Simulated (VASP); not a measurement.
# Zr3Au (Pm-3n) in VASP: a series of runs, part 2 of 2

VASP 6.6.1. The steps go on from the part before.

### Step 3. Single point, r2SCAN

This run uses another cell than the first one, of 21.32 Å³/atom.

The input, POSCAR:

```
Zr3Au
1.0
    5.5455616500      0.0000000000      0.0000000000
    0.0000000000      5.5455616500      0.0000000000
    0.0000000000      0.0000000000      5.5455616500
Zr Au
6 2
Direct
    0.2500000000      0.0000000000      0.5000000000
    0.5000000000      0.7500000000      0.0000000000
    0.7500000000      0.0000000000      0.5000000000
    0.5000000000      0.2500000000      0.0000000000
    0.0000000000      0.5000000000      0.7500000000
    0.0000000000      0.5000000000      0.2500000000
    0.0000000000      0.0000000000      0.0000000000
    0.5000000000      0.5000000000      0.5000000000
```

The input, INCAR.step1:

```
PREC = Accurate
ENCUT = 520
ISMEAR = -1
SIGMA = 0.1
LREAL = F
LASPH = T
NELM = 60
NBANDS = 57
GGA = PE
ALGO = Normal
EDIFF = 1E-4
LWAVE = T
LCHARG = F
```

The input, INCAR.step2:

```
PREC = Accurate
ENCUT = 520
EDIFF = 1E-6
ISMEAR = -1
SIGMA = 0.1
LREAL = F
LASPH = T
NELM = 60
ALGO = Normal
ISIF = 2
LWAVE = F
LCHARG = F
METAGGA = R2SCAN
LMIXTAU = T
NBANDS = 57
ISTART = 1
```

The input, KPOINTS:

```
Automatic mesh
0
Gamma
  6 6 6
```

Potentials or basis: VASP PAW PBE potentials, release 64 (Zr_sv, Au).

Command:

```
$ cat potpaw_PBE.64/Zr_sv/POTCAR potpaw_PBE.64/Au/POTCAR > POTCAR
$ cp INCAR.step1 INCAR
$ mpirun -np 1 vasp_std > vasp.out
$ cp INCAR.step2 INCAR
$ mpirun -np 1 vasp_std > vasp.out
```

OUTCAR:

```text
PREC = Accurate
   ENCUT = 520
   EDIFF = 1E-6
   ISMEAR = -1
   LREAL = F
   LASPH = T
   NELM = 60
   ISIF = 2
   METAGGA = R2SCAN
   ISTART = 1

 ion  position               nearest neighbor table
   1  0.250  0.000  0.500-   3 2.77   3 2.77   8 3.10   7 3.10   8 3.10   7 3.10   4 3.40   2 3.40
                             4 3.40   5 3.40   5 3.40   6 3.40   6 3.40   2 3.40
   2  0.500  0.750  0.000-   4 2.77   4 2.77   8 3.10   8 3.10   7 3.10   7 3.10   1 3.40   1 3.40
                             3 3.40   5 3.40   6 3.40   5 3.40   6 3.40   3 3.40
   3  0.750  0.000  0.500-   1 2.77   1 2.77   8 3.10   7 3.10   8 3.10   7 3.10   4 3.40   2 3.40
                             4 3.40   5 3.40   5 3.40   6 3.40   6 3.40   2 3.40
   4  0.500  0.250  0.000-   2 2.77   2 2.77   8 3.10   8 3.10   7 3.10   7 3.10   3 3.40   1 3.40
                             3 3.40   5 3.40   6 3.40   5 3.40   6 3.40   1 3.40
   5  0.000  0.500  0.750-   6 2.77   6 2.77   8 3.10   7 3.10   7 3.10   8 3.10   3 3.40   4 3.40
                             1 3.40   3 3.40   1 3.40   2 3.40   4 3.40   2 3.40
   6  0.000  0.500  0.250-   5 2.77   5 2.77   8 3.10   7 3.10   7 3.10   8 3.10   3 3.40   4 3.40
                             1 3.40   3 3.40   1 3.40   2 3.40   4 3.40   2 3.40
   7  0.000  0.000  0.000-   1 3.10   2 3.10   3 3.10   4 3.10   5 3.10   6 3.10   1 3.10   3 3.10
                             5 3.10   6 3.10   2 3.10   4 3.10
   8  0.500  0.500  0.500-   1 3.10   2 3.10   3 3.10   4 3.10   5 3.10   6 3.10   2 3.10   4 3.10
                             1 3.10   3 3.10   5 3.10   6 3.10

  LATTYP: Found a simple cubic cell.
 ALAT       =     5.5455616500

  Lattice vectors:

 A1 = (   5.5455616500,   0.0000000000,   0.0000000000)
 A2 = (   0.0000000000,   5.5455616500,   0.0000000000)
 A3 = (   0.0000000000,   0.0000000000,   5.5455616500)

Analysis of symmetry for initial positions (statically):
=====================================================================
 Subroutine PRICEL returns:
 Original cell was already a primitive cell.

 Routine SETGRP: Setting up the symmetry group for a
 simple cubic supercell.

 Subroutine GETGRP returns: Found 48 space group operations
 (whereof 24 operations were pure point group operations)
 out of a pool of 48 trial point group operations.

The static configuration has the point symmetry T_h .
 The point group associated with its full space group is O_h .

Analysis of symmetry for dynamics (positions and initial velocities):
=====================================================================
 Subroutine PRICEL returns:
 Original cell was already a primitive cell.

 Routine SETGRP: Setting up the symmetry group for a
 simple cubic supercell.

 Subroutine GETGRP returns: Found 48 space group operations
 (whereof 24 operations were pure point group operations)
 out of a pool of 48 trial point group operations.

The dynamic configuration has the point symmetry T_h .
 The point group associated with its full space group is O_h .

 Subroutine INISYM returns: Found 48 space group operations
 (whereof 24 operations are pure point group operations),
 and found     1 'primitive' translations

----------------------------------------------------------------------------------------

                                     Primitive cell

  volume of cell :     170.5441

  direct lattice vectors                    reciprocal lattice vectors
     5.545561650  0.000000000  0.000000000     0.180324386  0.000000000  0.000000000
     0.000000000  5.545561650  0.000000000     0.000000000  0.180324386  0.000000000
     0.000000000  0.000000000  5.545561650     0.000000000  0.000000000  0.180324386

  length of vectors
[... 75 lines left out ...]
   dimension x,y,z NGXF=    84 NGYF=   84 NGZF=   84
   ions per type =               6   2
   NGX,Y,Z   is equivalent  to a cutoff of  12.59, 12.59, 12.59 a.u.
   NGXF,Y,Z  is equivalent  to a cutoff of  25.18, 25.18, 25.18 a.u.
 SYSTEM =  unknown system
   PREC   = accura    normal or accurate (medium, high low for compatibility)
   ISTART =      1    job   : 0-new  1-cont  2-samecut
   ICHARG =      0    charge: 1-file 2-atom 10-const
   ISPIN  =      1    spin polarized calculation?
   LNONCOLLINEAR =      F non collinear calculations
   LSORBIT =      F    spin-orbit coupling
   LASPH  =      T    aspherical Exc in radial PAW
   ENCUT  =  520.0 eV  38.22 Ry    6.18 a.u.  10.31 10.31 10.31*2*pi/ulx,y,z
   NELM   =     60;   NELMIN=  2; NELMDL=  0     # of ELM steps
   EDIFF  = 0.1E-05   stopping-criterion for ELM
   LREAL  =      F    real-space projection
   EDIFFG = 0.1E-04   stopping-criterion for IOM
   NSW    =      0    number of steps for IOM
   IBRION =     -1    ionic relax: 0-MD 1-quasi-New 2-CG
   NFREE  =      0    steps in history (QN), initial steepest desc. (CG)
   ISIF   =      2    stress and relaxation
   ISYM   =      2    0-nonsym 1-usesym 2-fastsym
   POTIM  = 0.5000    time-step for ionic-motion
   TEBEG  =    0.0;   TEEND  =   0.0 temperature during run
   PSTRESS=    0.0 pullay stress
   NELECT =      94.0000    total number of electrons
   NUPDOWN=      -1.0000    fix difference up-down
   EMIN   =  10.00;   EMAX   =-10.00  energy-range for DOS
   EFERMI =   0.00;   METHOD = LEGACY
   ISMEAR =    -1;   SIGMA  =   0.10  broadening in eV -4-tet -1-fermi 0-gaus
   EFERMI_NEDOS =   21; number of points for ismear=-14 and -15
   IALGO  =     38    algorithm
   IMIX   =      4    mixing-type and parameters
     AMIX     =   0.40;   BMIX     =  1.00
     AMIX_MAG =   1.60;   BMIX_MAG =  1.00
  volume/ion in A,a.u.               =      21.32       143.86
  Fermi-wavevector in a.u.,A,eV,Ry     =   1.342266  2.536515 24.513316  1.801678
  Thomas-Fermi vector in A             =   2.470434
   LORBIT       =      0    0 simple, 1 ext, 2 COOP (PROOUT), +10 PAW based schemes
   METAGGA = R2SCAN    functional components
   LHFCALC =     F    Hartree Fock is set to
   AEXX    =    0.0000 exact exchange contribution
   IVDW    =     0    specifies the selected vdW correction
   LEPSILON=     F    determine dielectric tensor
   LRPA    =     F    only Hartree local field effects (RPA)
 non-spin polarized calculation
  energy-cutoff  :      520.00
  volume of cell :      170.54
 maximum number of plane-waves:      4636
 NGX is ok and might be reduce to    42
   NGX = 21   NGY = 21   NGZ = 21

 number of electron      94.0000008 magnetization

 Free energy of the ion-electron system (eV)
  ---------------------------------------------------
  ext. energy  EPLUGINS =         0.00000000
  ---------------------------------------------------
  free energy    TOTEN  =      -240.86818275 eV

  energy without entropy =     -240.62767255  energy(sigma->0) =     -240.74792765

 E-fermi :   9.0969     XC(G=0): -12.4266

 val. band max:        9.0964962407   @ k =   0.5000   0.3333   0.3333
 cond. band min:       9.1899379352   @ k =   0.5000   0.5000   0.0000
 fundamental gap:      0.0934416945
 Fermi energy:         9.0969404920

 k-point     1 :       0.0000    0.0000    0.0000
  band No.  band energies     occupation
      1     -41.2495      2.00000
      2     -41.1745      2.00000
      3     -41.1745      2.00000
      4     -40.9537      2.00000
      5     -40.9537      2.00000
      6     -40.9537      2.00000
[... 1189 lines left out ...]
     56      11.1992      0.00000
     57      11.1992      0.00000

------------------------ aborting loop because EDIFF is reached ----------------------------------------

  FORCE on cell =-STRESS in cart. coord.  units (eV):
  Direction    XX          YY          ZZ          XY          YZ          ZX
  --------------------------------------------------------------------------------------
  -------------------------------------------------------------------------------------
  Total       -2.5196655     -2.5196655     -2.5196655      0.0000000      0.0000000     -0.0000000
  in kB      -23.6710134    -23.6710134    -23.6710134      0.0000000      0.0000000     -0.0000000
  external PRESSURE =     -23.6710134 kB  Pullay stress =       0.0000000 kB

 VOLUME and BASIS-vectors are now :
 -----------------------------------------------------------------------------
  energy-cutoff  :      520.00
  volume of cell :      170.54
      direct lattice vectors                 reciprocal lattice vectors
     5.545561650  0.000000000  0.000000000     0.180324386  0.000000000  0.000000000
     0.000000000  5.545561650  0.000000000     0.000000000  0.180324386  0.000000000
     0.000000000  0.000000000  5.545561650     0.000000000  0.000000000  0.180324386

 POSITION                                       TOTAL-FORCE (eV/Angst)
 -----------------------------------------------------------------------------------
      1.38639      0.00000      2.77278         0.000000     -0.000000     -0.000000
      2.77278      4.15917      0.00000        -0.000000      0.000000     -0.000000
      4.15917      0.00000      2.77278        -0.000000      0.000000     -0.000000
      2.77278      1.38639      0.00000         0.000000     -0.000000      0.000000
      0.00000      2.77278      4.15917        -0.000000      0.000000      0.000000
      0.00000      2.77278      1.38639        -0.000000      0.000000     -0.000000
      0.00000      0.00000      0.00000        -0.000000      0.000000      0.000000
      2.77278      2.77278      2.77278        -0.000000      0.000000      0.000000
 -----------------------------------------------------------------------------------
    total drift:                                0.000000     -0.000000     -0.000000

  FREE ENERGIE OF THE ION-ELECTRON SYSTEM (eV)
  ---------------------------------------------------
  free  energy   TOTEN  =      -240.8681827525 eV

  energy  without entropy=     -240.6276725540  energy(sigma->0) =     -240.74792765
```

Wall time 5.6 min (1 thread of AMD EPYC 9R45 (Zen 5), shared host); peak memory 0.35 GiB.

What came out:

```
Free energy            : -240.8682 eV
Pressure               : -2.4 GPa
Band gap on the k mesh : zero (bands 47 and 48 overlap by 1.06 eV)
```

Caveat: the PAW data sets were made with another functional, which shifts forces and pressure a little; spin-orbit coupling is left out, which moves the levels of the heavy elements.

The gap in the log of VASP goes by the Fermi energy; the results here count the filled bands.